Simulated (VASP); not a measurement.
# HfNi (Cmcm) in VASP: single point with PBEsol

Aim: the single point of HfNi with PBEsol.

All numbers are computed with VASP 6.6.1; they aren't measurements. Logs are shortened: lines on timing, memory, paths and dates and some standing lists are left out, and cuts for length are marked.

**1. The cell of the first run**

Symmetry: Cmcm, No. 63, orthorhombic system. The conventional cell has a = 3.202 Å, b = 9.834 Å, c = 4.035 Å, α = 90.00°, β = 90.00°, γ = 90.00°. Hf (site symmetry m2m) has 7 Ni at 2.63 to 2.72 Å and 8 Hf at 3.20 to 3.40 Å within 3.5 Å. Within 3.4 Å of Ni (site symmetry m2m) lie 4 Ni at 2.61 to 3.20 Å and 7 Hf at 2.63 to 2.72 Å.

**2. Single point, PBEsol, collinear spin, ferromagnetic start**

Input file INCAR:

```
SYSTEM = HfNi
ALGO     = Normal         ! electronic algorithm
EDIFF    = 1E-6           ! SCF threshold, eV
ENCUT    = 520            ! plane-wave cutoff, eV
GGA      = PS             ! functional
ISIF     = 2              ! what is computed and relaxed
ISMEAR   = -1             ! smearing method
ISPIN    = 2              ! spin polarisation
LASPH    = .True.         ! aspherical terms in the spheres
LCHARG   = .True.         ! write CHGCAR
LELF     = .True.         ! ELF
LMAXMIX  = 4              ! l up to which the mixer works
LORBIT   = 11             ! projections on sites
LREAL    = .False.        ! projectors in reciprocal space
LVHAR    = .True.       
LWAVE    = .False.        ! write WAVECAR
MAGMOM   = 0.6 0.6 1.5 1.5 ! initial moments
NBANDS   = 32             ! bands
NELM     = 150            ! most SCF steps
PREC     = Accurate       ! precision mode
SIGMA    = 0.08           ! smearing width, eV
```

Input file KPOINTS:

```
k-points
0
Gamma
  9 9 7
  0 0 0
```

Input file POSCAR:

```
HfNi
1.0
    1.6009300600     -4.9169400600      0.0000000000
    1.6009300600      4.9169400600      0.0000000000
    0.0000000000      0.0000000000      4.0348934400
Hf Ni
2 2
Direct
    0.8610144000      0.1389856000      0.7500000000
    0.1389856000      0.8610144000      0.2500000000
    0.5842545100      0.4157454900      0.7500000000
    0.4157454900      0.5842545100      0.2500000000
```

Potentials or basis: VASP PAW PBE potentials, release 64 (Hf_pv, Ni).

Command:

```console
$ cat potpaw_PBE.64/Hf_pv/POTCAR potpaw_PBE.64/Ni/POTCAR > POTCAR
$ mpirun -np 1 vasp_std > vasp.out
```

OUTCAR:

```text
SYSTEM = HfNi
   EDIFF = 1E-6
   ENCUT = 520
   GGA = PS
   ISIF = 2
   ISMEAR = -1
   ISPIN = 2
   LASPH = .True.
   LORBIT = 11
   LREAL = .False.
   NELM = 150
   PREC = Accurate

 ion  position               nearest neighbor table
   1  0.861  0.139  0.750-   4 2.63   4 2.63   4 2.63   4 2.63   3 2.72   3 2.72   3 2.72   2 3.38
                             2 3.38   2 3.38   2 3.38   2 3.40   2 3.40
   2  0.139  0.861  0.250-   3 2.63   3 2.63   3 2.63   3 2.63   4 2.72   4 2.72   4 2.72   1 3.38
                             1 3.38   1 3.38   1 3.38   1 3.40   1 3.40
   3  0.584  0.416  0.750-   4 2.61   4 2.61   2 2.63   2 2.63   2 2.63   2 2.63   1 2.72   1 2.72
                             1 2.72
   4  0.416  0.584  0.250-   3 2.61   3 2.61   1 2.63   1 2.63   1 2.63   1 2.63   2 2.72   2 2.72
                             2 2.72

  LATTYP: Found a base centered orthorhombic cell.
 ALAT       =     3.2018601200
 B/A-ratio  =     3.0713022279
 C/A-ratio  =     1.2601716780

  Lattice vectors:

 A1 = (   1.6009300600,  -4.9169400600,   0.0000000000)
 A2 = (   1.6009300600,   4.9169400600,   0.0000000000)
 A3 = (   0.0000000000,   0.0000000000,   4.0348934400)

Analysis of symmetry for initial positions (statically):
=====================================================================
 Subroutine PRICEL returns:
 Original cell was already a primitive cell.

 Routine SETGRP: Setting up the symmetry group for a
 base centered orthorhombic supercell.

 Subroutine GETGRP returns: Found  8 space group operations
 (whereof  4 operations were pure point group operations)
 out of a pool of  8 trial point group operations.

The static configuration has the point symmetry C_2h.
 The point group associated with its full space group is D_2h.

Analysis of symmetry for dynamics (positions and initial velocities):
=====================================================================
 Subroutine PRICEL returns:
 Original cell was already a primitive cell.

 Routine SETGRP: Setting up the symmetry group for a
 base centered orthorhombic supercell.

 Subroutine GETGRP returns: Found  8 space group operations
 (whereof  4 operations were pure point group operations)
 out of a pool of  8 trial point group operations.

The dynamic configuration has the point symmetry C_2h.
 The point group associated with its full space group is D_2h.

Analysis of structural, dynamic, and magnetic symmetry:
=====================================================================
 Subroutine PRICEL returns:
 Original cell was already a primitive cell.

 Routine SETGRP: Setting up the symmetry group for a
 base centered orthorhombic supercell.
[... 139 lines left out ...]
   LEPSILON=     F    determine dielectric tensor
   LRPA    =     F    only Hartree local field effects (RPA)
 spin polarized calculation
  energy-cutoff  :      520.00
  volume of cell :       63.52
 maximum number of plane-waves:      1729
   NGX = 19   NGY = 19   NGZ = 15

 number of electron      40.0000003 magnetization       0.0000341

 number of electron      40.0000003 magnetization      -0.0000407

 Free energy of the ion-electron system (eV)
  ---------------------------------------------------
  ext. energy  EPLUGINS =         0.00000000
  ---------------------------------------------------
  free energy    TOTEN  =       -35.40097323 eV

  energy without entropy =      -35.34583568  energy(sigma->0) =      -35.37340446

 E-fermi :   6.6379     XC(G=0): -12.2844

 val. band max:        6.6287780208   @ k =   0.4444   0.2222   0.0000
 cond. band min:       6.6392509351   @ k =  -0.2222   0.2222   0.2857
 fundamental gap:      0.0104729143
 Fermi energy:         6.6378867392

 spin component 1

 k-point     1 :       0.0000    0.0000    0.0000
  band No.  band energies     occupation
      1     -24.0100      1.00000
      2     -23.9828      1.00000
      3     -23.7822      1.00000
      4     -23.7220      1.00000
      5     -23.7011      1.00000
      6     -23.6705      1.00000
[... 829 lines left out ...]
     31      15.1364      0.00000
     32      16.4399      0.00000

 [... further k-points ...]

 spin component 2

 k-point     1 :       0.0000    0.0000    0.0000
  band No.  band energies     occupation
      1     -24.0101      1.00000
      2     -23.9828      1.00000
      3     -23.7822      1.00000
      4     -23.7220      1.00000
      5     -23.7011      1.00000
      6     -23.6706      1.00000
[... 829 lines left out ...]
     31      15.1364      0.00000
     32      16.4399      0.00000

 [... further k-points ...]

------------------------ aborting loop because EDIFF is reached ----------------------------------------

  FORCE on cell =-STRESS in cart. coord.  units (eV):
  Direction    XX          YY          ZZ          XY          YZ          ZX
  --------------------------------------------------------------------------------------
  -------------------------------------------------------------------------------------
  Total       -0.5779812     -1.3402734     -0.8799663      0.0000000      0.0000000      0.0000000
  in kB      -14.5779004    -33.8045094    -22.1945993      0.0000000      0.0000000      0.0000000
  external PRESSURE =     -23.5256697 kB  Pullay stress =       0.0000000 kB

 VOLUME and BASIS-vectors are now :
 -----------------------------------------------------------------------------
  energy-cutoff  :      520.00
  volume of cell :       63.52
      direct lattice vectors                 reciprocal lattice vectors
     1.600930060 -4.916940060  0.000000000     0.312318453 -0.101689261  0.000000000
     1.600930060  4.916940060  0.000000000     0.312318453  0.101689261  0.000000000
     0.000000000  0.000000000  4.034893440     0.000000000  0.000000000  0.247838020

 POSITION                                       TOTAL-FORCE (eV/Angst)
 -----------------------------------------------------------------------------------
      1.60093     -3.55017      3.02617         0.000000      0.054470     -0.000000
      1.60093      3.55017      1.00872         0.000000     -0.054470     -0.000000
      1.60093     -0.82855      3.02617         0.000000      0.065196     -0.000000
      1.60093      0.82855      1.00872         0.000000     -0.065196      0.000000
 -----------------------------------------------------------------------------------
    total drift:                                0.000000      0.000000     -0.000000

  FREE ENERGIE OF THE ION-ELECTRON SYSTEM (eV)
  ---------------------------------------------------
  free  energy   TOTEN  =       -35.4009732266 eV

  energy  without entropy=      -35.3458356834  energy(sigma->0) =      -35.37340446

 total charge

# of ion       s       p       d       tot
------------------------------------------
    1        0.384   6.472   1.543   8.399
    2        0.384   6.472   1.543   8.399
    3        0.610   0.518   8.335   9.463
    4        0.610   0.518   8.335   9.463
--------------------------------------------------
tot          1.987  13.981  19.757  35.725

 magnetization (x)

# of ion       s       p       d       tot
------------------------------------------
    1       -0.000   0.000  -0.000  -0.000
    2       -0.000   0.000  -0.000  -0.000
    3       -0.000  -0.000   0.000   0.000
    4       -0.000  -0.000   0.000   0.000
--------------------------------------------------
tot         -0.000  -0.000   0.000   0.000
```

Wall time 20 min (1 thread of Intel Xeon (Emerald Rapids), shared host); peak memory 0.46 GiB.

What came out:

| Property | Result |
| --- | --- |
| Free energy | -35.4010 eV |
| Pressure | -2.4 GPa |
| Largest force | 0.065 eV/Å |
| Band gap on the k mesh | zero (filled and empty bands overlap) |
| Net moment | 0.00 μB per cell |
| Valence electrons inside the program's atomic spheres | Hf 8.40; Ni 9.46 |

Forces on the atoms (eV/Å):
```
Hf   0.000  0.054  0.000
Hf   0.000 -0.054  0.000
Ni   0.000  0.065  0.000
Ni   0.000 -0.065  0.000
```

Stress tensor (GPa, compression positive):
```
-1.46  0.00  0.00
 0.00 -3.38  0.00
 0.00  0.00 -2.22
```

Caveat: the moments typed at the start vanished in this run; the PAW data sets were made with another functional, which shifts forces and pressure a little; spin-orbit coupling is left out, which moves the levels of the heavy elements.
